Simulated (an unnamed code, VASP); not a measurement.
# Cross-check of HfSeS between VASP and the unnamed code

Wanted: the spread between two codes on one cell, functional and k mesh. The cell is taken from a series of runs on this material, whose earlier steps may have relaxed, scaled, displaced or heated it; both programs get it as it stands.

Main program and level: unnamed code; plane waves, with VASP 6.6.1 beside it; PBEsol with D4.

### Step 1. The structure

It takes space group P3m1 (No. 156, trigonal). Conventional cell: a = 3.625 Å, b = 3.625 Å, c = 5.874 Å, α = 90.00°, β = 90.00°, γ = 120.00°. Nearest to Hf lie 3 S at 2.52 Å and 3 Se at 2.65 Å. Se has 3 Hf at 2.65 Å nearest. S has 3 Hf at 2.52 Å nearest. Farther neighbours and most contacts between anions are not listed.

Structure file:

```cif
data_structure
_symmetry_space_group_name_H-M 'P 1'
_symmetry_Int_Tables_number 1
_cell_length_a 3.6245
_cell_length_b 3.6245
_cell_length_c 5.8735
_cell_angle_alpha 90.000
_cell_angle_beta 90.000
_cell_angle_gamma 120.000
_cell_volume 66.82
loop_
_atom_site_label
_atom_site_type_symbol
_atom_site_fract_x
_atom_site_fract_y
_atom_site_fract_z
_atom_site_occupancy
Hf1 Hf 0.00000 0.00000 0.98724 1
Se2 Se 0.33333 0.66667 0.26466 1
S3 S 0.66667 0.33333 0.74809 1
```

### Step 2. The unnamed code: zone-centre phonons, PBEsol with D4

The unnamed code runs on its default PAW (the set named soft_2) files.

Second derivatives magnify differences that forces hide, and they need a tight electronic threshold.

input.yaml

```yaml
crystal:
  lattice:
    - [3.6245334484, -2.826e-07, 0.0]
    - [-1.8122664794, 3.1389381845, 0.0]
    - [0.0, 0.0, 5.8735382465]
  atoms:
    - { symbol: Hf, position: [0.0, 0.0, 0.9872428837] }
    - { symbol: Se, position: [0.3333333333, 0.6666666667, 0.2646622932] }
    - { symbol: S, position: [0.6666666667, 0.3333333333, 0.7480948231] }
total_charge: -0.3
kpoints:
  mp_grid: { grid: [12, 12, 6] }
hamiltonian:
  xc: pbesol
  dispersion: d4
scf:
  occupations: { method: fermi_dirac, width: 0.1 }
  n_extra_bands: 9
output:
  eigenvalues: true
phonons:
  method: dfpt
```

Run with:

```
$ dft run input.yaml --threads 4 --pin off --max-ram 8192MiB --backend cpu --events-out ev --progress --plain --runs-dir out
```

Numbers of over 12 decimals in the logs are rounded to 6 here.

The program printed:

```text
scf.n_extra_bands = 9 over 25 filled bands (N_el = 48.3): the run solves 34 bands
Engine: dft, aarch64-unknown-linux-gnu
Pseudopotentials: kind: paw
Pseudopotential: Hf, paw, valence charge 26, recommended cutoff 420 eV (normal), Hf.paw
Pseudopotential: Se, paw, valence charge 16, recommended cutoff 420 eV (normal), Se.paw
Pseudopotential: S, paw, valence charge 6, recommended cutoff 420 eV (normal), S.paw
Functional definition: PBEsol
  exchange = pbesol_x
  correlation = pbesol_c
Crystal: 3 atoms, lattice volume = 66.824 Å³
Basis set: ecut = 420 eV, 1303 PW (Γ), exchange–correlation on 50×50×80 points (8 copies of the dense FFT grid, shifted against one another)
Bands: 34, of which v1, the nominal top of the filled ones, is band 24 counted from 1 (23 counted from 0)
Symmetry: 6 space group operations
k-points: 242 of 864 (irreducible under 2 space group operations, time reversal used)
Non-local potential: Hf, projectors of the file, l = 0: 3, l = 1: 2, l = 2: 2, l = 3: 3
Non-local potential: Se, projectors of the file, l = 0: 2, l = 1: 2, l = 2: 3, l = 3: 1
Non-local potential: S, projectors of the file, l = 0: 2, l = 1: 2, l = 2: 2
PAW form: soft (Blöchl's): semilocal exchange-correlation on the pseudo side does not see the compensation charge
PAW frozen core: Hf, regenerated for the run's functional, and the local potential with it (the file was generated under x = pbe(κ = 0.804, μ = 0.219515), c = pbe(β = 0.066725))
PAW frozen core: Se, regenerated for the run's functional, and the local potential with it (the file was generated under x = pbe(κ = 0.804, μ = 0.219515), c = pbe(β = 0.066725))
PAW frozen core: S, regenerated for the run's functional, and the local potential with it (the file was generated under x = pbe(κ = 0.804, μ = 0.219515), c = pbe(β = 0.066725))
PAW one-centre angular grid: Hf, 590 points (default); XC on 64 Gauss nodes
PAW one-centre angular grid: Se, 590 points (default); XC on 64 Gauss nodes
PAW one-centre angular grid: S, 110 points (default); XC on 64 Gauss nodes
Initial density: superposition of atomic densities (neutral atoms scaled as one to the charged cell's electrons: chi_scale 0, normalization atom), corrected by the library's trained network
Initial wavefunctions: pseudopotential atomic-orbital guess
Functional: x = pbesol(κ = 0.804, μ = 0.123457), c = pbesol(β = 0.046)
SCF iter   1: F=—  HF=-21908.840783 eV  |F-HF|=—  |Δ(HF+E_count)|=         —  Δρ=2.84e-2  dr2=9.38e-1  ethr=1.77e-3  ⟨swp⟩=5.5  Hψ=31733  notcnv=0  defer=6
preconditioner: auto → LDOS  [metal: Δε(μ)=0.062 eV  Ē_g=13.841 eV  σ=0.100 eV  W_gap=0.15  n_scr=22 (ndim 8)  ℏωp=25.0 eV  f_vac=0.058  D(μ)=0.95/eV (n_scr^D=2)  β→1.0]
SCF iter   2: F=—  HF=-21908.710890 eV  |F-HF|=—  |Δ(HF+E_count)|=   1.30e-1  Δρ=2.20e-2  dr2=5.32e-1  ethr=1.77e-3  ⟨swp⟩=3.0  Hψ=18851  notcnv=0  defer=650
SCF iter   3: F=—  HF=-21908.547516 eV  |F-HF|=—  |Δ(HF+E_count)|=   1.63e-1  Δρ=3.22e-3  dr2=1.36e-2  ethr=1.10e-3  ⟨swp⟩=3.0  Hψ=15844  notcnv=0  defer=650
SCF iter   4: F=—  HF=-21908.537429 eV  |F-HF|=—  |Δ(HF+E_count)|=   1.01e-2  Δρ=1.54e-3  dr2=1.50e-3  ethr=2.82e-5  ⟨swp⟩=2.0  Hψ=13460  notcnv=0  defer=650
SCF iter   5: F=—  HF=-21908.537893 eV  |F-HF|=—  |Δ(HF+E_count)|=   4.64e-4  Δρ=5.46e-4  dr2=2.86e-4  ethr=3.12e-6  ⟨swp⟩=2.0  Hψ=12523  notcnv=0  defer=650
SCF iter   6: F=—  HF=-21908.537710 eV  |F-HF|=—  |Δ(HF+E_count)|=   1.84e-4  Δρ=8.02e-5  dr2=3.59e-6  ethr=5.93e-7  ⟨swp⟩=2.0  Hψ=13459  notcnv=0  defer=650
SCF iter   7: F=—  HF=-21908.537715 eV  |F-HF|=—  |Δ(HF+E_count)|=   5.32e-6  Δρ=3.09e-5  dr2=5.82e-7  ethr=7.44e-9  ⟨swp⟩=2.0  Hψ=14118  notcnv=0  defer=650
SCF iter   8: F=—  HF=-21908.537715 eV  |F-HF|=—  |Δ(HF+E_count)|=   2.27e-7  Δρ=6.35e-6  dr2=5.95e-8  ethr=1.20e-9  ⟨swp⟩=2.0  Hψ=13453  notcnv=0  defer=650
SCF iter   9: F=—  HF=-21908.537715 eV  |F-HF|=—  |Δ(HF+E_count)|=   1.09e-8  Δρ=1.75e-6  dr2=2.90e-9  ethr=1.23e-10  ⟨swp⟩=2.0  Hψ=13198  notcnv=0  defer=650
SCF iter  10: F=—  HF=-21908.537715 eV  |F-HF|=—  |Δ(HF+E_count)|=  7.71e-10  Δρ=5.04e-7  dr2=1.10e-10  ethr=6.00e-12  ⟨swp⟩=2.0  Hψ=13508  notcnv=0  defer=650
SCF iter  11: F=—  HF=-21908.537715 eV  |F-HF|=—  |Δ(HF+E_count)|=  6.55e-11  Δρ=1.59e-7  dr2=1.68e-11  ethr=1.00e-12  ⟨swp⟩=11.4  Hψ=45147  notcnv=0
SCF iter  12: F=-21908.537715 eV  HF=-21908.537715 eV  |F-HF|=3.64e-12  |Δ(HF+E_count)|=  7.28e-12  Δρ=5.38e-8  dr2=1.97e-12  ethr=1.00e-12  ⟨swp⟩=5.0  Hψ=32551  notcnv=0
SCF 1 converged in 12 iterations: F = -21908.537715 eV  dr2 = 1.97e-12
  greatest PAW one-centre occupation: 1.000 electrons in one spin orbital (limit 2), on the Se atom at site 1 (counted from 0), in its partial waves of l = 2
DFPT response loops at Γ: preconditioner auto → Kerker (q_TF=auto, 2.585 Å⁻¹) (partly filled bands, converged f_vac=0.042); β = 1.00, the filter's whole step (`scf.mixing.beta` (0.50) is not read by the response loops under this deck's `scf.mixing.preconditioner`; to damp them name `kerker` or `kerker_dos`, under which they read `scf.mixing.beta`, and type it under 1.00, their step now; both keys bind the ground state too); Broyden in place of MSR1
SCF converged after 12 iterations
Free energy (F): -21908.537715 eV
Harris-Foulkes:  -21908.537715 eV  (|F-HF|=3.64e-12)
Internal energy: -21908.505491 eV  (E = F + TS)
E sigma→0 (E₀):  -21908.521603 eV
Entropy (-TS):   -0.032224 eV (-10.741 meV/atom)
Fermi energy:    11.828425 eV
--- Per-component energies (eV) ---
  E_band       = -500.216891
  E_kinetic    = 654.376841
  E_local      = -9965.016664  (includes V_loc(G=0)·N_el)
  E_nonlocal   = -1802.593054
  E_hartree    = 4717.558787
  E_xc         = -501.090239
  E_vxc        = -456.577771  (∫ρ·V_xc dr)
  E_paw        = -9258.471280  (= ΣΔE_a)
  E_vpaw       = 1634.476698  (= ΣTr[D̂ρ^β])
  E_aug_tail   = -0.000574  (compensation charges beyond the density's cutoff)
  E_ewald      = -5755.051856
  E_disp       = -0.538943  (pairwise vdW)
  E_core_change = 2.321491  (= ΣΔE_core)
  E_smearing   = -0.032224  (= −TS)
  E_closure    = 0.000000  (closes the sum)
  E_deformation_potential = -5.266960  (in the stress; not in F)
  Σ components = -21908.537715   (vs F -21908.537715, Δ=0.00e0)
--- Band table (eV; the first three rows and the last of 242) ---
  k-point 0: bands = [... 20 lower, 7.9705, 10.8621, 10.9842, 10.9842, 12.5722, 12.5722, 12.9302, 15.5628, ... 6 higher]
  k-point 1: bands = [... 20 lower, 7.9852, 10.2487, 10.9263, 10.9263, 12.5573, 12.5573, 13.1176, 15.8753, ... 6 higher]
  k-point 2: bands = [... 20 lower, 8.0157, 9.1273, 10.8143, 10.8143, 12.5269, 12.5269, 13.2683, 16.2845, ... 6 higher]
  k-point 241: bands = [... 20 lower, 7.7320, 8.2966, 8.7831, 9.1719, 12.9472, 13.2006, 14.7409, 15.8928, ... 6 higher]
--- Phonons (Γ-DFPT): 6 representative perturbations + reference, on 242 of 864 k-points (Σ response iterations 21) ---
  k mesh reduced under 2 symmetry operations, with k and −k counted as one. Each operation leaves every solved perturbation unchanged. A smaller set is not used because it would not reduce the number of displacements times k-points to solve
  ASR residual: 5.790e-4 → 0.000e0 eV/Å²; symmetrization residual: 3.500e-5 eV/Å²
  pairwise dispersion correction: d4 (s6 = 1.0, s8 = 1.71885698, s9 = 1.0, a1 = 0.47901421, a2_bohr = 5.96771589), with the weights of each atom's references fixed at the reference crystal's, and the forces and stress that the weights' published response gives there kept as a pressure on the atom's counted neighbours (hamiltonian.dispersion)
  ASR residual per site (eV/Å²): 5.79e-4 3.41e-5 9.21e-5
  Γ frequencies (cm⁻¹): 0.00 0.00 0.00 139.94 139.94 226.87 233.04 233.04 313.94
  non-analytic LO–TO correction: not included (Born effective charges unavailable; polar crystals: no LO–TO splitting at Γ)
```

Run time: 99 s. Hardware: 4 threads of Arm Neoverse V2, shared host; peak memory 1.8 GiB.

Reading the cycles: dr2 is the Hartree energy of the density residual (eV), the measure of convergence; HF is the Harris–Foulkes estimate of the energy, which meets the free energy F at convergence.

[end of part 1 of 2]

[Lines on the potential files, build, host, timing and source positions are cut from VASP's logs without a mark.]

[Logs are printed without paths, hosts, clocks, repeated set-up lines and the standing remarks that a program may print on its own settings, such as how far it seeks lower states.]

[Hosts, paths, dates, database ids (printed as entryN), source tags and the programs' standing remarks are cut or masked in the printed files.]

[VASP runs that did not converge can be left out without a line of their own.]
